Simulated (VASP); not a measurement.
# Mo3S6O in VASP: single point with PBEsol

Aim: the single point of Mo3S6O with PBEsol.

All numbers are computed with VASP 6.6.1; they aren't measurements. Logs are shortened: lines on timing, memory, paths and dates and some standing lists are left out, and cuts for length are marked.

**1. The cell of the first run**

The cell holds a slab with vacuum, 10 atoms: a = 3.120 Å, b = 6.347 Å, c = 25.660 Å, α = 90.00°, β = 90.00°, γ = 104.23°.

**2. Single point, PBEsol**

INCAR

```
  PREC = Accurate
  ENCUT = 520
  EDIFF = 1E-6
  ISMEAR = 0
  SIGMA = 0.1
  LREAL = F
  LASPH = T
  NELM = 60
  ALGO = Normal
  ISIF = 2
  LWAVE = F
  LCHARG = F
  LDIPOL = T
  IDIPOL = 3
  DIPOL = 0.5 0.5 0.484
  GGA = PS
  ISYM = 0
  NBANDS = 53
```

KPOINTS

```
Automatic mesh
0
Gamma
  10 5 1
```

POSCAR

```
Mo3S6O
1.0
    3.1204068994      0.0000000000      0.0000000000
   -1.5602034497      6.1523257948      0.0000000000
    0.0000000000      0.0000000000     25.6597815162
S Mo O
6 3 1
Direct
    0.8927222986      0.7854433176      0.3312576919
    0.1715897670      0.3431782543      0.3824398182
    0.4248776916      0.8497541035      0.4354374436
    0.6866359696      0.3733060353      0.4943954269
    0.9760028823      0.9523170553      0.5424145479
    0.2307748938      0.4617811190      0.6063693480
    0.5321560328      0.0643107859      0.3568487551
    0.0631961380      0.1264691747      0.4545439984
    0.5910913336      0.1822032858      0.5917060786
    0.5176607068      0.0357480366      0.6467323467
```

Potentials or basis: VASP PAW PBE potentials, release 64 (S, Mo_sv, O).

Run with:

```bash
$ cat potpaw_PBE.64/S/POTCAR potpaw_PBE.64/Mo_sv/POTCAR potpaw_PBE.64/O/POTCAR > POTCAR
$ mpirun -np 1 vasp_std > vasp.out
```

OUTCAR:

```text
PREC = Accurate
   ENCUT = 520
   EDIFF = 1E-6
   ISMEAR = 0
   LREAL = F
   LASPH = T
   NELM = 60
   ISIF = 2
   GGA = PS
   ISYM = 0

 ion  position               nearest neighbor table
   1  0.893  0.785  0.331-   7 2.41   7 2.41
   2  0.172  0.343  0.382-   8 2.28   7 2.41   7 2.41
   3  0.425  0.850  0.435-   8 2.36   8 2.36   7 2.41
   4  0.687  0.373  0.494-   8 2.41   8 2.41   9 2.76
   5  0.976  0.952  0.542-   9 2.46   9 2.46   8 2.50
   6  0.231  0.462  0.606-   9 2.35   9 2.35
   7  0.532  0.064  0.357-   3 2.41   2 2.41   2 2.41   1 2.41   1 2.41   8 2.98   8 2.98
   8  0.063  0.126  0.455-   2 2.28   3 2.36   3 2.36   4 2.41   4 2.41   5 2.50   7 2.98   7 2.98

   9  0.591  0.182  0.592-  10 1.67   6 2.35   6 2.35   5 2.46   5 2.46   4 2.76
  10  0.518  0.036  0.647-   9 1.67

IMPORTANT INFORMATION: All symmetrisations will be switched off!
NOSYMM: (Re-)initialisation of all symmetry stuff for point group C_1.

----------------------------------------------------------------------------------------

                                     Primitive cell

  volume of cell :     492.6103

  direct lattice vectors                    reciprocal lattice vectors
     3.120406899  0.000000000  0.000000000     0.320471026  0.081270078  0.000000000
    -1.560203450  6.152325795  0.000000000     0.000000000  0.162540157  0.000000000
     0.000000000  0.000000000 25.659781516     0.000000000  0.000000000  0.038971493

  length of vectors
     3.120406899  6.347073931 25.659781516     0.330615342  0.162540157  0.038971493

  position of ions in fractional coordinates (direct lattice)
     0.892722299  0.785443318  0.331257692
     0.171589767  0.343178254  0.382439818
     0.424877692  0.849754103  0.435437444
     0.686635970  0.373306035  0.494395427
     0.976002882  0.952317055  0.542414548
     0.230774894  0.461781119  0.606369348
     0.532156033  0.064310786  0.356848755
     0.063196138  0.126469175  0.454543998
     0.591091334  0.182203286  0.591706079
     0.517660707  0.035748037  0.646732347

  ion indices of the primitive-cell ions
   primitive index   ion index
                 1           1
                 2           2
                 3           3
                 4           4
                 5           5
                 6           6
                 7           7
                 8           8
                 9           9
                10          10

----------------------------------------------------------------------------------------

 KPOINTS: Automatic mesh

Automatic generation of k-mesh.
 Grid dimensions read from file:
 generate k-points for:   10    5    1

 Generating k-lattice:

  Cartesian coordinates                     Fractional coordinates (reciprocal lattice)
     0.032047103  0.008127008  0.000000000     0.100000000  0.000000000  0.000000000
     0.000000000  0.032508031  0.000000000     0.000000000  0.200000000  0.000000000
     0.000000000  0.000000000  0.038971493     0.000000000  0.000000000  1.000000000

  Length of vectors
     0.033061534  0.032508031  0.038971493

  Shift w.r.t. Gamma in fractional coordinates (k-lattice)
     0.000000000  0.000000000  0.000000000

 -----------------------------------------------------------------------------
|                                                                             |
|           W    W    AA    RRRRR   N    N  II  N    N   GGGG   !!!           |
|           W    W   A  A   R    R  NN   N  II  NN   N  G    G  !!!           |
|           W    W  A    A  R    R  N N  N  II  N N  N  G       !!!           |
|           W WW W  AAAAAA  RRRRR   N  N N  II  N  N N  G  GGG   !            |
|           WW  WW  A    A  R   R   N   NN  II  N   NN  G    G                |
|           W    W  A    A  R    R  N    N  II  N    N   GGGG   !!!           |
|                                                                             |
|     Your reciprocal lattice and k-lattice belong to different lattice       |
|     classes:                                                                |
|                                                                             |
|        The reciprocal lattice is base centered orthorhombic,                |
|        whereas your k-lattice is simple monoclinic.                         |
|                                                                             |
|     Results are often still useful ...                                      |
|                                                                             |
 -----------------------------------------------------------------------------

 WARNING: IBZKPT: internal override: KBLOWUP is changed to .FALSE.
      ... skipping the blow-up phase ...

 Subroutine IBZKPT returns following result:
 ===========================================

 Found     26 irreducible k-points:

 Following reciprocal coordinates:
            Coordinates               Weight
  0.000000  0.000000  0.000000      1.000000
  0.100000  0.000000  0.000000      2.000000
  0.200000  0.000000  0.000000      2.000000
  0.300000  0.000000  0.000000      2.000000
  0.400000 -0.000000  0.000000      2.000000
  0.500000  0.000000  0.000000      1.000000
[... 16 lines left out ...]
 -0.400000  0.400000  0.000000      2.000000
 -0.300000  0.400000  0.000000      2.000000
 [... further k-points ...]
   k-points           NKPTS =     26   k-points in BZ     NKDIM =     26   number of bands    NBANDS=     53
   number of dos      NEDOS =    301   number of ions     NIONS =     10
   total plane-waves  NPLWV = 221184
   dimension x,y,z NGX =    24 NGY =   48 NGZ =  192
   dimension x,y,z NGXF=    48 NGYF=   96 NGZF=  384
   ions per type =               6   3   1
   NGX,Y,Z   is equivalent  to a cutoff of  12.79, 12.57, 12.44 a.u.
   NGXF,Y,Z  is equivalent  to a cutoff of  25.57, 25.14, 24.88 a.u.
 SYSTEM =  unknown system
   PREC   = accura    normal or accurate (medium, high low for compatibility)
   ISTART =      0    job   : 0-new  1-cont  2-samecut
   ICHARG =      2    charge: 1-file 2-atom 10-const
   ISPIN  =      1    spin polarized calculation?
   LNONCOLLINEAR =      F non collinear calculations
   LSORBIT =      F    spin-orbit coupling
   LASPH  =      T    aspherical Exc in radial PAW
   ENCUT  =  520.0 eV  38.22 Ry    6.18 a.u.   5.80 11.80 47.71*2*pi/ulx,y,z
   NELM   =     60;   NELMIN=  2; NELMDL= -5     # of ELM steps
   EDIFF  = 0.1E-05   stopping-criterion for ELM
   LREAL  =      F    real-space projection
   EDIFFG = 0.1E-04   stopping-criterion for IOM
   NSW    =      0    number of steps for IOM
   IBRION =     -1    ionic relax: 0-MD 1-quasi-New 2-CG
   NFREE  =      0    steps in history (QN), initial steepest desc. (CG)
   ISIF   =      2    stress and relaxation
   ISYM   =      0    0-nonsym 1-usesym 2-fastsym
   POTIM  = 0.5000    time-step for ionic-motion
   TEBEG  =    0.0;   TEEND  =   0.0 temperature during run
   PSTRESS=    0.0 pullay stress
   NELECT =      84.0000    total number of electrons
   NUPDOWN=      -1.0000    fix difference up-down
   EMIN   =  10.00;   EMAX   =-10.00  energy-range for DOS
   EFERMI =   0.00;   METHOD = LEGACY
   ISMEAR =     0;   SIGMA  =   0.10  broadening in eV -4-tet -1-fermi 0-gaus
   EFERMI_NEDOS =   21; number of points for ismear=-14 and -15
   IALGO  =     38    algorithm
   IMIX   =      4    mixing-type and parameters
     AMIX     =   0.40;   BMIX     =  1.00
     AMIX_MAG =   1.60;   BMIX_MAG =  1.00
  volume/ion in A,a.u.               =      49.26       332.43
  Fermi-wavevector in a.u.,A,eV,Ry     =   0.907821  1.715532 11.213084  0.824138
  Thomas-Fermi vector in A             =   2.031674
   LORBIT       =      0    0 simple, 1 ext, 2 COOP (PROOUT), +10 PAW based schemes
   GGA     = PS    functional components
   LHFCALC =     F    Hartree Fock is set to
   AEXX    =    0.0000 exact exchange contribution
   IVDW    =     0    specifies the selected vdW correction
   LEPSILON=     F    determine dielectric tensor
   LRPA    =     F    only Hartree local field effects (RPA)
 non-spin polarized calculation
 Gauss-broadening in eV      SIGMA  =   0.10
  energy-cutoff  :      520.00
  volume of cell :      492.61
 maximum number of plane-waves:     13305
   NGX = 11   NGY = 23   NGZ = 95

 dipolmoment           0.000000      0.000000     -0.038355 electrons x Angstroem

 number of electron      83.9999999 magnetization

 dipolmoment           0.000000      0.000000      0.170053 electrons x Angstroem

 Free energy of the ion-electron system (eV)
  ---------------------------------------------------
  ext. energy  EPLUGINS =         0.00000000
  ---------------------------------------------------
  free energy    TOTEN  =       -73.01488450 eV

  energy without entropy =      -72.99757987  energy(sigma->0) =      -73.00623218

 E-fermi :  -1.5910     XC(G=0):  -4.4389

 val. band max:       -1.6034673672   @ k =  -0.1000   0.2000   0.0000
 cond. band min:      -1.5165133122   @ k =   0.1000   0.2000   0.0000
 fundamental gap:      0.0869540550
 Fermi energy:        -1.5909905832

 k-point     1 :       0.0000    0.0000    0.0000
  band No.  band energies     occupation
      1     -63.3066      2.00000
      2     -62.8632      2.00000
      3     -62.6662      2.00000
      4     -38.0387      2.00000
      5     -37.2883      2.00000
      6     -37.2146      2.00000
[... 45 lines left out ...]
     52       2.1518      0.00000
     53       2.3255      0.00000
[... 1286 lines left out ...]
     52       2.0240      0.00000
     53       2.4380      0.00000

 [... further k-points ...]

------------------------ aborting loop because EDIFF is reached ----------------------------------------

 vacuum level on the upper side and lower side of the slab       (xc-potential included)         0.778        -0.792

  FORCE on cell =-STRESS in cart. coord.  units (eV):
  Direction    XX          YY          ZZ          XY          YZ          ZX
  --------------------------------------------------------------------------------------
  -------------------------------------------------------------------------------------
  Total       -3.5234042     -1.3072629     -2.1905661      0.0001218     -0.6781934      0.0012261
  in kB      -11.4596022     -4.2517723     -7.1246485      0.0003963     -2.2057722      0.0039878
  external PRESSURE =      -7.6120077 kB  Pullay stress =       0.0000000 kB

 VOLUME and BASIS-vectors are now :
 -----------------------------------------------------------------------------
  energy-cutoff  :      520.00
  volume of cell :      492.61
      direct lattice vectors                 reciprocal lattice vectors
     3.120406899  0.000000000  0.000000000     0.320471026  0.081270078  0.000000000
    -1.560203450  6.152325795  0.000000000     0.000000000  0.162540157  0.000000000
     0.000000000  0.000000000 25.659781516     0.000000000  0.000000000  0.038971493

 POSITION                                       TOTAL-FORCE (eV/Angst)
 -----------------------------------------------------------------------------------
      1.56021      4.83230      8.50000         0.000834      1.229928     -0.432100
      0.00000      2.11134      9.81332         0.001691      0.824262     -1.536977
      0.00000      5.22796     11.17323        -0.001773     -0.090973     -0.753528
      1.56015      2.29670     12.68608        -0.001065      0.003361     -0.007761
      1.55972      5.85896     13.91824         0.000784     -0.026894      0.005287
     -0.00036      2.84103     15.55930        -0.000196      0.000883      0.013422
      1.56021      0.39566      9.15666        -0.000457     -1.941907      2.717281
     -0.00012      0.77808     11.66350        -0.001225     -0.000121      0.009866
      1.56017      1.12097     15.18305         0.000838      0.083616     -0.144694
      1.55954      0.21993     16.59501         0.000569     -0.082155      0.129204
 -----------------------------------------------------------------------------------
    total drift:                                0.000056     -0.000546      0.002790

  FREE ENERGIE OF THE ION-ELECTRON SYSTEM (eV)
  ---------------------------------------------------
  free  energy   TOTEN  =       -73.0148844999 eV

  energy  without entropy=      -72.9975798694  energy(sigma->0) =      -73.00623218

 vacuum level on the upper side and lower side of the slab         5.188         3.585
```

Wall time 29 min (1 thread of AMD EPYC (Zen 3), shared host); peak memory 0.8 GiB.

What came out:

* Free energy: -73.0149 eV
* Largest force: 3.340 eV/Å
* Band gap on the k mesh: zero (bands 42 and 43 overlap by 0.05 eV)

Forces on the atoms (eV/Å):
```
S    0.001  1.230 -0.432
S    0.002  0.824 -1.537
S   -0.002 -0.091 -0.754
S   -0.001  0.003 -0.008
S    0.001 -0.027  0.005
S    0.000  0.001  0.013
Mo   0.000 -1.942  2.717
Mo  -0.001  0.000  0.010
Mo   0.001  0.084 -0.145
O    0.001 -0.082  0.129
```

Caveat: the PAW data sets were made with another functional, which shifts forces and pressure a little.

The gap in the log of VASP goes by the Fermi energy; the results here count the filled bands.